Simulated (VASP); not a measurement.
# Al16BN15 (a cell with a defect) in VASP: notebook

Al16BN15 (a cell with a defect) is run at these levels: PBE; tasks: single point.

All numbers are computed with VASP 6.6.1; they aren't measurements. Logs are shortened: lines on timing, memory, paths and dates and some standing lists are left out, and cuts for length are marked.

### 1 The cell of the first run

The cell holds a defect, 32 atoms: a = 6.260 Å, b = 6.260 Å, c = 10.035 Å, α = 90.00°, β = 90.00°, γ = 120.00°.

### 2 Single point, PBE, collinear spin

Input file INCAR:

```
SYSTEM = Al16BN15
ALGO = Normal
EDIFF = 1E-6
ENCUT = 520
GGA = PE
ISIF = 2
ISMEAR = 0
ISPIN = 2
LASPH = .TRUE.
LCHARG = .FALSE.
LORBIT = 11
LREAL = Auto
LWAVE = .FALSE.
MAGMOM = 0 0 0 0 0 0.01 0 0 0 0.01 0 0 0.01 0.02 0 0 0 0 0 0 0.06 0 0 0.02 0.06 0 0 0.02 0.04 0 0 0.29
NBANDS = 89
NELECT = 127.0
NELM = 150
NUPDOWN = 1.0
PREC = Accurate
SIGMA = 0.01
```

Input file KPOINTS:

```
Automatic mesh
0
Gamma
  1 1 1
  0.25 0.25 0.25
```

Input file POSCAR:

```
Al16BN15
1.0
    6.2595139128      0.0000000578      0.0000000000
   -3.1297570064      5.4208980350      0.0000000000
    0.0000000000      0.0000000000     10.0348065929
Al N B
16 15 1
Direct
    0.3363556690      0.1630005457      0.2501758382
    0.1645382291      0.3350968961      0.4981202584
    0.3325349644      0.1676863015      0.7512446632
    0.1675054677      0.3317982371      1.0030952624
    0.3400157641      0.6672781424      0.2517565213
    0.1731873458      0.8465203855      0.5011408954
    0.3308690511      0.6650055318      0.7524044813
    0.1685446976      0.8317195909      0.9959905549
    0.8323364332      0.1596676274      0.2516407127
    0.6536283356      0.3268663219      0.5008032774
    0.8348338850      0.1690082135      0.7524403194
    0.6676537021      0.3310696705      0.9960945036
    0.8422340412      0.6571540208      0.2431025410
    0.6611646640      0.8385366262      0.5109414012
    0.8328778273      0.6674068300      0.7407026536
    0.6685416547      0.8306993774      0.9974528920
    0.3293173247      0.1707508681      0.4386092352
    0.1697804233      0.3297988413      0.1919352199
    0.3315848273      0.1679189708      0.9392601125
    0.1671452839      0.3324618564      0.6897022599
    0.3322174189      0.6732703009      0.4416330563
    0.1791982433      0.8321595316      0.1819590627
    0.3318443526      0.6625669206      0.9403007060
    0.1742109474      0.8360678001      0.6941125875
    0.8265146005      0.1674347993      0.4415142285
    0.6672734164      0.3204676021      0.1820265895
    0.8363201949      0.1673704240      0.9404371575
    0.6643742185      0.3261960553      0.6940418373
    0.6717913596      0.8279104146      0.1859577179
    0.8336439235      0.6658887748      0.9353686900
    0.6628971658      0.8371535742      0.6993658655
    0.8299617685      0.6704176786      0.4401724370
```

Potentials or basis: VASP PAW PBE potentials, release 64 (Al, N, B).

Run with:

```console
$ cat potpaw_PBE.64/Al/POTCAR potpaw_PBE.64/N/POTCAR potpaw_PBE.64/B/POTCAR > POTCAR
$ mpirun -np 1 vasp_std > vasp.out
```

OUTCAR:

```text
SYSTEM = Al16BN15
   EDIFF = 1E-6
   ENCUT = 520
   GGA = PE
   ISIF = 2
   ISMEAR = 0
   ISPIN = 2
   LASPH = .TRUE.
   LORBIT = 11
   LREAL = Auto
   NELECT = 127.0
   NELM = 150
   NUPDOWN = 1.0
   PREC = Accurate

 ion  position               nearest neighbor table
   1  0.336  0.163  0.250-  17 1.89  18 1.90  22 1.92  26 1.92  10 3.05   6 3.05   4 3.08   2 3.11
                             5 3.11   9 3.12  12 3.12   8 3.12  13 3.13  13 3.13   9 3.14   5 3.15
   2  0.165  0.335  0.498-  17 1.88  25 1.92  21 1.92  20 1.92   5 3.06   9 3.06   6 3.09  10 3.09
                             1 3.11  11 3.12   7 3.12   3 3.12  14 3.13  14 3.13  10 3.17   6 3.17
   3  0.333  0.168  0.751-  19 1.89  24 1.89  28 1.89  20 1.89   6 3.05  12 3.06  10 3.06   8 3.06
                             4 3.09   7 3.12  11 3.12   2 3.12  15 3.13  15 3.13  11 3.14   7 3.14
   4  0.168  0.332  0.003-  19 1.89  18 1.90  23 1.90  27 1.90   1 3.08   9 3.09   5 3.09   3 3.09
                            11 3.10   7 3.10   8 3.13  12 3.13  16 3.13  16 3.13  12 3.13   8 3.13
   5  0.340  0.667  0.252-  22 1.90  21 1.91  29 1.92  18 1.93   2 3.06   9 3.08  13 3.09   4 3.09
                            16 3.11   1 3.11   6 3.13  14 3.13   1 3.15   8 3.15  13 3.18   9 3.18
   6  0.173  0.847  0.501-  17 1.87  21 1.90  24 1.94  32 1.96  10 3.01  15 3.03   1 3.05   3 3.05
                            14 3.08   2 3.09   7 3.12   5 3.13  13 3.15   2 3.17  14 3.18  10 3.25
   7  0.331  0.665  0.752-  24 1.87  31 1.88  23 1.89  20 1.91  14 3.01   8 3.03  16 3.07   4 3.10
                            11 3.10   2 3.12   3 3.12   6 3.12  15 3.13  15 3.14   3 3.14  11 3.15
   8  0.169  0.832  0.996-  22 1.87  23 1.89  19 1.91  30 1.91   7 3.03  13 3.05   3 3.06   1 3.12
                            12 3.12  16 3.13   4 3.13  16 3.13   4 3.13  12 3.13  15 3.14   5 3.15
   9  0.832  0.160  0.252-  26 1.90  25 1.91  29 1.92  18 1.92   2 3.06   5 3.08  13 3.08   4 3.09
[... 17 lines left out ...]
  19  0.332  0.168  0.939-   3 1.89   4 1.89  12 1.91   8 1.91
  20  0.167  0.332  0.690-   3 1.89  11 1.91   7 1.91   2 1.92
  21  0.332  0.673  0.442-   6 1.90   5 1.91  14 1.91   2 1.92
  22  0.179  0.832  0.182-   8 1.87   5 1.90   1 1.92  13 1.93
[... 8 lines left out ...]
  31  0.663  0.837  0.699-  11 1.88   7 1.88  15 1.89  14 1.89
  32  0.830  0.670  0.440-   6 1.96  10 1.96  14 1.96  13 1.98

  LATTYP: Found a hexagonal cell.
 ALAT       =     6.2595139128
 C/A-ratio  =     1.6031287306

  Lattice vectors:

 A1 = (   6.2595139128,   0.0000000578,   0.0000000000)
 A2 = (  -3.1297570064,   5.4208980350,   0.0000000000)
 A3 = (   0.0000000000,   0.0000000000,  10.0348065929)

Analysis of symmetry for initial positions (statically):
=====================================================================
 Subroutine PRICEL returns:
 Original cell was already a primitive cell.

 Routine SETGRP: Setting up the symmetry group for a
 hexagonal supercell.

 Subroutine GETGRP returns: Found  1 space group operations
 (whereof  1 operations were pure point group operations)
 out of a pool of 24 trial point group operations.

The static configuration has the point symmetry C_1 .

Analysis of symmetry for dynamics (positions and initial velocities):
=====================================================================
 Subroutine PRICEL returns:
 Original cell was already a primitive cell.

 Routine SETGRP: Setting up the symmetry group for a
 hexagonal supercell.

 Subroutine GETGRP returns: Found  1 space group operations
 (whereof  1 operations were pure point group operations)
 out of a pool of 24 trial point group operations.

The dynamic configuration has the point symmetry C_1 .

Analysis of structural, dynamic, and magnetic symmetry:
=====================================================================
 Subroutine PRICEL returns:
 Original cell was already a primitive cell.

 Routine SETGRP: Setting up the symmetry group for a
 hexagonal supercell.

 Subroutine GETGRP returns: Found  1 space group operations
 (whereof  1 operations were pure point group operations)
 out of a pool of 24 trial point group operations.

The overall configuration has the point symmetry C_1 .

 Subroutine INISYM returns: Found  1 space group operations
 (whereof  1 operations are pure point group operations),
 and found     1 'primitive' translations

----------------------------------------------------------------------------------------

                                     Primitive cell

  volume of cell :     340.5029

  direct lattice vectors                    reciprocal lattice vectors
     6.259513913  0.000000058  0.000000000     0.159756813  0.092235641  0.000000000
    -3.129757006  5.420898035  0.000000000    -0.000000002  0.184471279  0.000000000
     0.000000000  0.000000000 10.034806593     0.000000000  0.000000000  0.099653141

  length of vectors
     6.259513913  6.259513913 10.034806593     0.184471279  0.184471279  0.099653141

[... 107 lines left out ...]
   dimension x,y,z NGXF=    96 NGYF=   96 NGZF=  160
   ions per type =              16  15   1
   NGX,Y,Z   is equivalent  to a cutoff of  12.75, 12.75, 13.25 a.u.
   NGXF,Y,Z  is equivalent  to a cutoff of  25.50, 25.50, 26.51 a.u.
 SYSTEM =  Al16BN15
   PREC   = accura    normal or accurate (medium, high low for compatibility)
   ISTART =      0    job   : 0-new  1-cont  2-samecut
   ICHARG =      2    charge: 1-file 2-atom 10-const
   ISPIN  =      2    spin polarized calculation?
   LNONCOLLINEAR =      F non collinear calculations
   LSORBIT =      F    spin-orbit coupling
   LASPH  =      T    aspherical Exc in radial PAW
   ENCUT  =  520.0 eV  38.22 Ry    6.18 a.u.  11.64 11.64 18.66*2*pi/ulx,y,z
   NELM   =    150;   NELMIN=  2; NELMDL= -5     # of ELM steps
   EDIFF  = 0.1E-05   stopping-criterion for ELM
   LREAL  =      T    real-space projection
   EDIFFG = 0.1E-04   stopping-criterion for IOM
   NSW    =      0    number of steps for IOM
   IBRION =     -1    ionic relax: 0-MD 1-quasi-New 2-CG
   NFREE  =      0    steps in history (QN), initial steepest desc. (CG)
   ISIF   =      2    stress and relaxation
   ISYM   =      2    0-nonsym 1-usesym 2-fastsym
   POTIM  = 0.5000    time-step for ionic-motion
   TEBEG  =    0.0;   TEEND  =   0.0 temperature during run
   PSTRESS=    0.0 pullay stress
   NELECT =     127.0000    total number of electrons
   NUPDOWN=       1.0000    fix difference up-down
   EMIN   =  10.00;   EMAX   =-10.00  energy-range for DOS
   EFERMI =   0.00;   METHOD = LEGACY
   ISMEAR =     0;   SIGMA  =   0.01  broadening in eV -4-tet -1-fermi 0-gaus
   EFERMI_NEDOS =   21; number of points for ismear=-14 and -15
   IALGO  =     38    algorithm
   IMIX   =      4    mixing-type and parameters
     AMIX     =   0.40;   BMIX     =  1.00
     AMIX_MAG =   1.60;   BMIX_MAG =  1.00
  volume/ion in A,a.u.               =      10.64        71.81
  Fermi-wavevector in a.u.,A,eV,Ry     =   1.178426  2.226903 18.894257  1.388689
  Thomas-Fermi vector in A             =   2.314755
   LORBIT       =     11    0 simple, 1 ext, 2 COOP (PROOUT), +10 PAW based schemes
   GGA     = PE    functional components
   LHFCALC =     F    Hartree Fock is set to
   AEXX    =    0.0000 exact exchange contribution
   IVDW    =     0    specifies the selected vdW correction
   LEPSILON=     F    determine dielectric tensor
   LRPA    =     F    only Hartree local field effects (RPA)
 spin polarized calculation
 Gauss-broadening in eV      SIGMA  =   0.01
  energy-cutoff  :      520.00
  volume of cell :      340.50
 maximum number of plane-waves:      9148
 NGX is ok and might be reduce to    48
   NGX = 23   NGY = 23   NGZ = 37

 number of electron     127.0000001 magnetization       0.9999628

 Free energy of the ion-electron system (eV)
  ---------------------------------------------------
  ext. energy  EPLUGINS =         0.00000000
  ---------------------------------------------------
  free energy    TOTEN  =      -224.78300387 eV

  energy without entropy =     -224.78300387  energy(sigma->0) =     -224.78300387

 E-fermi :   7.7477     XC(G=0): -10.8943

 val. band max:        7.6323799788   @ k =  -0.2500   0.5000   0.2500
 cond. band min:       8.0096948428   @ k =   0.2500   0.5000   0.2500
 fundamental gap:      0.3773148639
 Fermi energy:         7.5195901028

 spin component 1

 k-point     1 :       0.2500    0.2500    0.2500
  band No.  band energies     occupation
      1      -8.7152      1.00000
      2      -8.2143      1.00000
      3      -8.1334      1.00000
      4      -8.0151      1.00000
      5      -7.7017      1.00000
      6      -7.6203      1.00000
[... 457 lines left out ...]
     74      12.7588      0.00000
     75      13.0660      0.00000
 Fermi energy:         7.7476507240

 spin component 2

 k-point     1 :       0.2500    0.2500    0.2500
  band No.  band energies     occupation
      1      -8.7048      1.00000
      2      -8.2001      1.00000
      3      -8.1211      1.00000
      4      -8.0032      1.00000
      5      -7.6783      1.00000
      6      -7.6037      1.00000
[... 457 lines left out ...]
     74      12.8078      0.00000
     75      13.1006      0.00000
 [bands above 75 left out]

------------------------ aborting loop because EDIFF is reached ----------------------------------------

  FORCE on cell =-STRESS in cart. coord.  units (eV):
  Direction    XX          YY          ZZ          XY          YZ          ZX
  --------------------------------------------------------------------------------------
  -------------------------------------------------------------------------------------
  Total       16.4153552     16.1355021     25.3875884     -0.2646462      1.3949126     -2.3409360
  in kB       77.2395989     75.9227988    119.4568820     -1.2452465      6.5635187    -11.0148673
  external PRESSURE =      90.8730933 kB  Pullay stress =       0.0000000 kB

 VOLUME and BASIS-vectors are now :
 -----------------------------------------------------------------------------
  energy-cutoff  :      520.00
  volume of cell :      340.50
      direct lattice vectors                 reciprocal lattice vectors
     6.259513913  0.000000058  0.000000000     0.159756813  0.092235641  0.000000000
    -3.129757006  5.420898035  0.000000000    -0.000000002  0.184471279  0.000000000
     0.000000000  0.000000000 10.034806593     0.000000000  0.000000000  0.099653141

 POSITION                                       TOTAL-FORCE (eV/Angst)
 -----------------------------------------------------------------------------------
      1.59527      0.88361      2.51047         0.119584     -0.069046     -0.057534
     -0.01884      1.81653      4.99854        -0.285934      0.170985     -0.026019
      1.55669      0.90901      7.53859         0.095669     -0.045898      0.006459
      0.01005      1.79864      0.03106        -0.106819      0.049250      0.007349
      0.03991      3.61725      2.52633         0.085548     -0.073951      0.120159
     -1.56533      4.58890      5.02885         0.025665     -0.097603     -0.063031
[... 24 lines left out ...]
      1.52933      4.53812      7.01800        -0.196713      0.100905      0.107690
      3.09691      3.63427      4.41705        -0.012950     -0.000215      0.104978
 -----------------------------------------------------------------------------------
    total drift:                                0.000809      0.000474      0.007253

  FREE ENERGIE OF THE ION-ELECTRON SYSTEM (eV)
  ---------------------------------------------------
  free  energy   TOTEN  =      -224.7830038741 eV

  energy  without entropy=     -224.7830038741  energy(sigma->0) =     -224.78300387

 total charge

# of ion       s       p       d       tot
------------------------------------------
    1        0.374   0.428   0.000   0.802
    2        0.374   0.425   0.000   0.799
    3        0.380   0.447   0.000   0.827
    4        0.377   0.439   0.000   0.817
    5        0.373   0.426   0.000   0.800
    6        0.405   0.460   0.000   0.865
[... 24 lines left out ...]
   31        1.234   2.644   0.000   3.878
   32        0.772   1.358   0.000   2.130
--------------------------------------------------
tot         25.395  47.706   0.000  73.101

 magnetization (x)

# of ion       s       p       d       tot
------------------------------------------
    1       -0.000  -0.000   0.000  -0.000
    2        0.000  -0.000   0.000  -0.000
    3        0.000   0.001   0.000   0.001
    4       -0.000   0.000   0.000   0.000
    5       -0.000  -0.000   0.000  -0.001
    6        0.008   0.020   0.000   0.027
[... 24 lines left out ...]
   31       -0.000  -0.001   0.000  -0.001
   32        0.013   0.275   0.000   0.288
--------------------------------------------------
tot          0.055   0.505   0.000   0.559
```

Wall time 17 min (1 thread of Intel Xeon Platinum 8259CL at 2.50GHz (Skylake/Cascade Lake), shared host); peak memory 0.71 GiB.

What came out:

```
Free energy                                           : -224.7830 eV
Largest force                                         : 0.334 eV/Å
Net moment                                            : 1.00 μB per cell
Site moments                                          : Al -0.00, +0.00, +0.03, +0.02 (each value once); N +0.00, -0.00, +0.04, +0.02 (each value once); B +0.29 μB
Valence electrons inside the program's atomic spheres : Al 0.80, 0.83, 0.82, 0.86, 0.79, 0.81 (each value once); N 3.88, 3.84, 3.86, 3.85, 3.83 (each value once); B 2.13
```

Forces on the atoms (eV/Å):
```
Al   0.120 -0.069 -0.058
Al  -0.286  0.171 -0.026
Al   0.096 -0.046  0.006
Al  -0.107  0.049  0.007
Al   0.086 -0.074  0.120
Al   0.026 -0.098 -0.063
Al   0.155 -0.080 -0.028
Al  -0.126  0.078 -0.003
Al   0.110 -0.041  0.124
Al   0.093  0.039 -0.028
Al   0.136 -0.091 -0.016
Al  -0.125  0.066 -0.015
Al   0.156 -0.073 -0.017
Al  -0.069  0.040 -0.206
Al   0.110 -0.073  0.022
Al  -0.097  0.061 -0.008
N    0.223 -0.136 -0.008
N   -0.161  0.095 -0.039
N    0.159 -0.094 -0.016
N   -0.146  0.101  0.003
N    0.143 -0.108  0.012
N   -0.203  0.104  0.061
N    0.174 -0.063 -0.011
N   -0.240  0.091 -0.011
N    0.161 -0.066  0.012
N   -0.187  0.113  0.061
N    0.176 -0.103 -0.024
N   -0.220  0.146 -0.025
N   -0.146  0.074 -0.054
N    0.202 -0.113  0.016
N   -0.197  0.101  0.108
B   -0.013  0.000  0.105
```

Caveat: the k points lie up to 1.16 Å⁻¹ apart; the cell carries a net charge on a neutralising background, which shifts energy and pressure; the cell is charged against a uniform background, so pressure and absolute levels hang on convention; the total moment is fixed, so each spin has its own Fermi level.

### 3 Single point, PBE, collinear spin

Input file INCAR:

```
PREC = Accurate
ENCUT = 520
EDIFF = 1E-6
ISMEAR = 0
SIGMA = 0.01
LREAL = Auto
LASPH = True
NELM = 150
ALGO = Normal
ISIF = 2
LWAVE = False
LCHARG = False
ISPIN = 2
MAGMOM = 0 0 0 0 0 0.01 0 0 0 0.02 0 0 0.03 0.04 0 0 -0.01 0 0 0 0.08 0.06 0.01 0.03 0.07 0.03 0.01 0.05 0.05 0 0.05 0.58
LORBIT = 11
NUPDOWN = 2.0
GGA = PE
NBANDS = 89
```

KPOINTS is that of step 2.

Input file POSCAR:

```
Al16BN15
1.0
    6.2595139128      0.0000000578      0.0000000000
   -3.1297570064      5.4208980350      0.0000000000
    0.0000000000      0.0000000000     10.0348065929
Al N B
16 15 1
Direct
    0.3302367573      0.1644928639      0.2503114083
    0.1669053742      0.3379202595      0.4990114369
    0.3342255712      0.1714896005      0.7520798897
    0.1660817579      0.3343880206      1.0017359053
    0.3325132514      0.6674402366      0.2506343372
    0.1856670759      0.8546582558      0.5056528998
    0.3340315174      0.6665948703      0.7516705848
    0.1670935424      0.8344920245      0.9965393862
    0.8313924956      0.1649702008      0.2496385351
    0.6526806734      0.3205716169      0.5010063193
    0.8370450427      0.1700177970      0.7508145474
    0.6646388793      0.3311943769      0.9960279678
    0.8279531990      0.6590588757      0.2337586607
    0.6611883884      0.8461786998      0.5050313624
    0.8365714370      0.6688351058      0.7461977327
    0.6659505308      0.8342112378      0.9970827462
    0.3314951590      0.1738898521      0.4386448257
    0.1664291667      0.3323310513      0.1910549738
    0.3301069555      0.1696926594      0.9398599560
    0.1690816016      0.3348835430      0.6891737850
    0.3336948574      0.6746802004      0.4404499985
    0.1685111351      0.8315324923      0.1858036773
    0.3314973884      0.6668387830      0.9399357418
    0.1763872325      0.8388907605      0.6949855996
    0.8309447503      0.1712814433      0.4393303221
    0.6613742829      0.3223996187      0.1839770683
    0.8337567949      0.1689322603      0.9391992579
    0.6672785662      0.3307394735      0.6921925998
    0.6652477546      0.8321758882      0.1866404749
    0.8313780525      0.6677572301      0.9382047102
    0.6681344926      0.8352701841      0.6930090874
    0.8402060358      0.6707642185      0.4404797730
```

Potentials or basis: VASP PAW PBE potentials, release 64 (Al, N, B).

Run with:

```console
$ cat potpaw_PBE.64/Al/POTCAR potpaw_PBE.64/N/POTCAR potpaw_PBE.64/B/POTCAR > POTCAR
$ mpirun -np 1 vasp_std > vasp.out
```

It took 14 min on 1 thread of Intel Xeon Platinum 8259CL at 2.50GHz (Skylake/Cascade Lake), shared host; peak memory 0.7 GiB.

Results (log left out):

```
Free energy                                           : -232.3697 eV
Pressure                                              : 4.2 GPa
Largest force                                         : 0.403 eV/Å
Net moment                                            : 2.00 μB per cell
Site moments                                          : Al -0.00, +0.00, +0.02, +0.03, +0.05 (each value once); N +0.02, -0.00, +0.01, +0.05, +0.03, +0.04 (each value once); B +0.57 μB
Valence electrons inside the program's atomic spheres : Al 0.80, 0.79, 0.82, 0.81, 0.87, 0.86, 0.84 (each value once); N 3.88, 3.84, 3.85, 3.83 (each value once); B 2.01
```

Forces on the atoms (eV/Å):
```
Al   0.097 -0.094 -0.155
Al  -0.333  0.228  0.006
Al   0.113 -0.039  0.030
Al  -0.126  0.075  0.007
Al   0.108 -0.050  0.090
Al   0.194 -0.305  0.033
Al   0.168 -0.067 -0.013
Al  -0.106  0.063  0.032
Al   0.125 -0.070  0.089
Al   0.289  0.046  0.158
Al   0.108 -0.099 -0.004
Al  -0.121  0.072 -0.026
Al   0.186  0.002  0.008
Al  -0.045 -0.076 -0.207
Al   0.089 -0.069  0.001
Al  -0.129  0.078  0.003
N    0.132 -0.102 -0.035
N   -0.157  0.077 -0.012
N    0.179 -0.098 -0.003
N   -0.146  0.085 -0.001
N    0.142 -0.081  0.024
N   -0.202  0.135 -0.009
N    0.158 -0.111 -0.006
N   -0.247  0.091 -0.051
N    0.158 -0.071 -0.005
N   -0.169  0.142  0.075
N    0.186 -0.098 -0.008
N   -0.215  0.105 -0.059
N   -0.219  0.090 -0.089
N    0.204 -0.114 -0.006
N   -0.206  0.154  0.115
B   -0.218  0.100  0.016
```

Stress tensor (GPa, compression positive):
```
 3.22 -0.06  0.31
-0.06  3.18  0.43
 0.31  0.43  6.21
```

Caveat: the k points lie up to 1.16 Å⁻¹ apart; the total moment is fixed, so each spin has its own Fermi level.
